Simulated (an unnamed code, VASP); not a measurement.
# AlNi in two plane-wave programs, part 2 of 2

Wanted: the spread between two codes on one cell, functional and k mesh. The cell is taken from a series of runs on this material, whose earlier steps may have relaxed, scaled, displaced or heated it; both programs get it as it stands.

VASP 6.6.1 and the unnamed code.

So far: The structure; the unnamed code: zone-centre phonons, PBEsol.

### Step 3. VASP: zone-centre phonons, PBEsol

Level of this step: PBEsol, no spin polarisation; plane waves and PAW (Al, Ni) (VASP).

The same cell, functional, mesh and smearing now go to VASP, with its own data sets.

Lines of VASP's logs that name or quote its potential files are left out.

Input file INCAR:

```
SYSTEM = AlNi
PREC = Accurate
ENCUT = 600
EDIFF = 1E-08
NELM = 120
ISMEAR = 1
SIGMA = 0.2
LREAL = .FALSE.
ALGO = Normal
GGA = PS
NBANDS = 12
LASPH = .TRUE.
LORBIT = 11
LWAVE = .FALSE.
LCHARG = .FALSE.
ISIF = 2
IBRION = 8
GGA_COMPAT = .FALSE.
KPAR = 2
```

Input file POSCAR:

```
AlNi
1.0
    2.8331112148      0.0000000000      0.0000000000
    0.0000000000      2.8331112148      0.0000000000
    0.0000000000      0.0000000000      2.8331112148
Al Ni
1 1
Direct
    0.0000000000      0.0000000000      0.0000000000
    0.5000000000      0.5000000000      0.5000000000
```

Input file KPOINTS:

```
Automatic mesh
0
Gamma
16 16 16
0 0 0
```

The projector-augmented-wave data sets are Al and Ni (PBE family, release 64).

On the command line:

```console
$ mpirun -np 2 vasp_std
```

Numbers of over 12 decimals in the logs are rounded to 6 here.

What it wrote:

```text
[banner, memory and clock lines left out]
running    2 mpi-ranks, on    1 nodes
 distrk:  each k-point on    1 cores,    2 groups
 distr:  one band on    1 cores,    1 groups

 POSCAR found type information on POSCAR AlNi
 POSCAR found :  2 types and       2 ions
|                                                                             |
|               ----> ADVICE to this user running VASP <----                  |
|                                                                             |
|     You enforced a specific xc type in the INCAR file but a different       |
|     [... a line on the potential file left out ...]
|     I HOPE YOU KNOW WHAT YOU ARE DOING!                                     |
|                                                                             |

 LDA part: xc-table for (Slater+PW92), standard interpolation
 POSCAR, INCAR and KPOINTS ok, starting setup
 FFT: planning ... GRIDC
 FFT: planning ... GRID_SOFT
 FFT: planning ... GRID
 WAVECAR not read
 entering main loop
       N       E                     dE             d eps       ncg     rms          rms(c)
DAV:   1     0.452292843432E+02    0.45229E+02   -0.61479E+03  3992   0.130E+03
DAV:   2    -0.113441094181E+02   -0.56573E+02   -0.52316E+02  4092   0.209E+02
DAV:   3    -0.132205040265E+02   -0.18764E+01   -0.18536E+01  4756   0.442E+01
DAV:   4    -0.132471609164E+02   -0.26657E-01   -0.26643E-01  4420   0.476E+00
DAV:   5    -0.132479283682E+02   -0.76745E-03   -0.76743E-03  4744   0.905E-01    0.131E+01
DAV:   6    -0.150595946306E+02   -0.18117E+01   -0.52934E+01  4380   0.117E+02    0.157E+01
DAV:   7    -0.116023965209E+02    0.34572E+01   -0.15328E+01  4412   0.693E+01    0.108E+00
DAV:   8    -0.115896165082E+02    0.12780E-01   -0.33020E-01  4904   0.674E+00    0.103E+00
DAV:   9    -0.115745450266E+02    0.15071E-01   -0.47119E-02  4776   0.318E+00    0.209E-01
DAV:  10    -0.115740755227E+02    0.46950E-03   -0.17904E-03  4908   0.640E-01    0.820E-02
DAV:  11    -0.115740772945E+02   -0.17718E-05   -0.52827E-05  4576   0.622E-02    0.281E-02
DAV:  12    -0.115740757145E+02    0.15800E-05   -0.70583E-06  5112   0.453E-02    0.355E-03
DAV:  13    -0.115740754702E+02    0.24427E-06   -0.14837E-07  4540   0.387E-03    0.179E-03
DAV:  14    -0.115740754562E+02    0.13992E-07   -0.47498E-08  3172   0.242E-03    0.616E-04
DAV:  15    -0.115740754749E+02   -0.18659E-07   -0.56657E-09  2296   0.121E-03    0.166E-04
DAV:  16    -0.115740754833E+02   -0.84058E-08   -0.16390E-09  2236   0.348E-04
   1 F= -.11574075E+02 E0= -.11574420E+02  d E =0.103460E-02
 Linear response reoptimize wavefunctions to high precision
DAV:   1    -0.115740754813E+02    0.19663E-08   -0.16665E-10  2344   0.148E-04
DAV:   2    -0.115740754813E+02   -0.93223E-11   -0.32952E-11  2144   0.591E-05
 Linear response DOF=           2
 Linear response progress:
  Degree of freedom:   1/  2
       N       E                     dE             d eps       ncg     rms          rms(c)
RMM:   1    -0.585883465227E-02   -0.58588E-02    0.23970E-03 21555   0.649E-01
RMM:   2    -0.556378573413E-02    0.29505E-03   -0.12881E-04 14859   0.230E-01    0.601E-02
RMM:   3    -0.555664676972E-02    0.71390E-05   -0.10471E-04 15847   0.821E-02    0.300E-02
RMM:   4    -0.563351614200E-02   -0.76869E-04   -0.43061E-05 15820   0.501E-02    0.598E-03
RMM:   5    -0.564003394169E-02   -0.65178E-05   -0.24519E-06 16078   0.118E-02    0.186E-03
RMM:   6    -0.564115674267E-02   -0.11228E-05   -0.11551E-07 16066   0.268E-03    0.763E-04
RMM:   7    -0.564111708919E-02    0.39653E-07   -0.13555E-08 15160   0.116E-03    0.619E-04
RMM:   8    -0.564102023637E-02    0.96853E-07   -0.12027E-09 16810   0.368E-04    0.253E-04
RMM:   9    -0.564127145737E-02   -0.25122E-06   -0.78623E-10 16871   0.113E-04    0.910E-06
RMM:  10    -0.564124419804E-02    0.27259E-07    0.21862E-10 16982   0.382E-05    0.874E-06
RMM:  11    -0.564125886290E-02   -0.14665E-07   -0.76808E-11 16963   0.158E-05    0.272E-06
RMM:  12    -0.564125679897E-02    0.20639E-08   -0.51998E-11 16630   0.657E-06    0.439E-07
 first order change of Fermi-energy  -0.99189E-04
 force on displaced ion       1 direction 1 :  -7.031   0.000   0.000
 Linear response progress:
  Degree of freedom:   2/  2
       N       E                     dE             d eps       ncg     rms          rms(c)
RMM:   1    -0.186359240918E+00   -0.18636E+00   -0.98427E-02 14306   0.267E+00
RMM:   2    -0.184939871230E+00    0.14194E-02   -0.17253E-03 14432   0.506E-01    0.135E-01
RMM:   3    -0.184931618631E+00    0.82526E-05   -0.12735E-04 15405   0.981E-02    0.799E-02
RMM:   4    -0.185369789449E+00   -0.43817E-03   -0.20086E-04 16490   0.112E-01    0.607E-03
RMM:   5    -0.185352133091E+00    0.17656E-04   -0.39199E-06 16806   0.219E-02    0.450E-03
RMM:   6    -0.185342680306E+00    0.94528E-05   -0.28208E-07 15109   0.691E-03    0.273E-03
RMM:   7    -0.185327096575E+00    0.15584E-04   -0.99164E-08 17007   0.302E-03    0.383E-04
RMM:   8    -0.185322342021E+00    0.47546E-05   -0.28763E-09 17562   0.603E-04    0.717E-05
RMM:   9    -0.185321838302E+00    0.50372E-06   -0.12349E-09 17531   0.184E-04    0.287E-05
RMM:  10    -0.185321500796E+00    0.33751E-06   -0.72117E-10 17123   0.725E-05    0.512E-06
RMM:  11    -0.185321504851E+00   -0.40554E-08   -0.50143E-10 18220   0.273E-05    0.148E-06
 first order change of Fermi-energy   0.25560E-02
 force on displaced ion       2 direction 1 :  -7.028  -0.000   0.000
 Linear response finished
```

Hardware: 2 MPI ranks of AMD EPYC 9R45 (Zen 5), shared host.

From OUTCAR (step 3):

```text
ion  position               nearest neighbor table
   1  0.000  0.000  0.000-   2 2.45   2 2.45   2 2.45   2 2.45   2 2.45   2 2.45   2 2.45   2 2.45

  LATTYP: Found a simple cubic cell.
 ALAT       =     2.8331112148

 Subroutine GETGRP returns: Found 48 space group operations
 (whereof 48 operations were pure point group operations)

The static configuration has the point symmetry O_h .

 Found    165 irreducible k-points:

   k-points           NKPTS =    165   k-points in BZ     NKDIM =    165   number of bands    NBANDS=     12

   dimension x,y,z NGX =    24 NGY =   24 NGZ =   24
   dimension x,y,z NGXF=    48 NGYF=   48 NGZF=   48

   ENCUT  =  600.0 eV  44.10 Ry    6.64 a.u.   5.66  5.66  5.66*2*pi/ulx,y,z

   NELECT =      13.0000    total number of electrons

 k-points in reciprocal lattice and weights: Automatic mesh
   0.00000000  0.00000000  0.00000000       0.000
   0.06250000  0.00000000  0.00000000       0.001
   0.12500000  0.00000000  0.00000000       0.001
   0.18750000  0.00000000  0.00000000       0.001
   0.25000000  0.00000000  0.00000000       0.001
   0.31250000  0.00000000  0.00000000       0.001
   0.37500000  0.00000000  0.00000000       0.001
   0.43750000  0.00000000  0.00000000       0.001
   0.50000000  0.00000000  0.00000000       0.001
[...]
0.50000000  0.50000000  0.43750000       0.001
   0.50000000  0.50000000  0.50000000       0.000

 average (electrostatic) potential at core
       1 -69.0538       2 -80.7650

  Total        0.8137672      0.8137672      0.8137672      0.0000000      0.0000000      0.0000000
  in kB       57.3350094     57.3350094     57.3350094      0.0000000      0.0000000      0.0000000
  external PRESSURE =      57.3350094 kB  Pullay stress =       0.0000000 kB

  energy-cutoff  :      600.00
  volume of cell :       22.74
      direct lattice vectors                 reciprocal lattice vectors
     2.833111215  0.000000000  0.000000000     0.352968847  0.000000000  0.000000000
     0.000000000  2.833111215  0.000000000     0.000000000  0.352968847  0.000000000
     0.000000000  0.000000000  2.833111215     0.000000000  0.000000000  0.352968847

 POSITION                                       TOTAL-FORCE (eV/Angst)
 -----------------------------------------------------------------------------------
      0.00000      0.00000      0.00000         0.000000      0.000000      0.000000
      1.41656      1.41656      1.41656         0.000000      0.000000      0.000000
 -----------------------------------------------------------------------------------
    total drift:                                0.000000      0.000000     -0.000000

 Eigenvectors and eigenvalues of the dynamical matrix
 ----------------------------------------------------

   1 f  =    9.641105 THz    60.576852 2PiTHz  321.592660 cm-1    39.872390 meV
             X         Y         Z           dx          dy          dz
      0.000000  0.000000  0.000000     0.827731   -0.000000   -0.000000
      1.416556  1.416556  1.416556    -0.561126    0.000000    0.000000

   2 f  =    9.641105 THz    60.576852 2PiTHz  321.592660 cm-1    39.872390 meV
             X         Y         Z           dx          dy          dz
      0.000000  0.000000  0.000000    -0.000000    0.827731   -0.000000
      1.416556  1.416556  1.416556    -0.000000   -0.561126    0.000000

   3 f  =    9.641105 THz    60.576852 2PiTHz  321.592660 cm-1    39.872390 meV
             X         Y         Z           dx          dy          dz
      0.000000  0.000000  0.000000    -0.000000   -0.000000   -0.827731
      1.416556  1.416556  1.416556     0.000000    0.000000    0.561126

   4 f/i=    0.000782 THz     0.004911 2PiTHz    0.026072 cm-1     0.003233 meV
             X         Y         Z           dx          dy          dz
      0.000000  0.000000  0.000000     0.561126    0.000000    0.000000
      1.416556  1.416556  1.416556     0.827731   -0.000000    0.000000

   5 f/i=    0.000782 THz     0.004911 2PiTHz    0.026072 cm-1     0.003233 meV
             X         Y         Z           dx          dy          dz
      0.000000  0.000000  0.000000    -0.000000    0.561126   -0.000000
      1.416556  1.416556  1.416556    -0.000000    0.827731    0.000000

   6 f/i=    0.000782 THz     0.004911 2PiTHz    0.026072 cm-1     0.003233 meV
             X         Y         Z           dx          dy          dz
      0.000000  0.000000  0.000000    -0.000000   -0.000000   -0.561126
      1.416556  1.416556  1.416556     0.000000    0.000000   -0.827731

 ELASTIC MODULI CONTR FROM IONIC RELAXATION (kBar)
 Direction    XX          YY          ZZ          XY          YZ          ZX
 --------------------------------------------------------------------------------
 XX           0.0000      0.0000      0.0000      0.0000      0.0000      0.0000
 YY           0.0000      0.0000      0.0000      0.0000      0.0000      0.0000
 ZZ           0.0000      0.0000      0.0000      0.0000      0.0000      0.0000
 XY           0.0000      0.0000      0.0000      0.0000      0.0000      0.0000
 YZ           0.0000      0.0000      0.0000      0.0000      0.0000      0.0000
 ZX           0.0000      0.0000      0.0000      0.0000      0.0000      0.0000
 --------------------------------------------------------------------------------
```

This run has no spin polarisation, so a moment on Ni, if there is one, isn't seen. Its electron count is odd, so without a moment it is a metal by construction.

### Step 4. Side by side

Known differences besides the potentials themselves: VASP's run holds the zone centre alone; the data sets hold 21 valence electrons in the unnamed code (on its default PAW (the set named soft_2) files) and 13 in VASP; the cutoff is 420 eV in the unnamed code and 600 eV in VASP; the unnamed code makes its cores anew for this functional, VASP keeps those of its PBE data sets. Total energies have different zeros and are not compared.

Both answers:

| quantity | unnamed code | VASP | difference |
| --- | --- | --- | --- |
| optical mode 1 to 3 (cm⁻¹) | 320.6 | 321.6 | -0.31 % |

Modes are paired by rising frequency, not by their patterns, so a pair may set unlike modes beside each other; they are those without the splitting of longitudinal modes.

### Step 5. Outcome

```yaml
r_m_s_difference_of_the_optical_zone_centre_modes_each_program_s_sorted_by_frequency_zone_centre_phonons_pbesol: 1.0 cm⁻¹
```

**Reading.** The r.m.s. difference of the optical zone-centre modes, each program's sorted by frequency is 1.0 cm⁻¹ (zone-centre phonons, PBEsol). The data sets hold unlike numbers of valence electrons (21 in the unnamed code and 13 in VASP), so part of the differences may come from the potentials. Such differences can come from data sets, numerical settings and the points named under the comparisons, not from the functional's error against experiment.

[Lines on the potential files, build, host, timing and source positions are cut from VASP's logs without a mark.]

[Logs are printed without paths, hosts, clocks, repeated set-up lines and the standing remarks that a program may print on its own settings, such as how far it seeks lower states.]

[Hosts, paths, dates, database ids (printed as entryN), source tags and the programs' standing remarks are cut or masked in the printed files.]

[VASP runs that did not converge can be left out without a line of their own.]
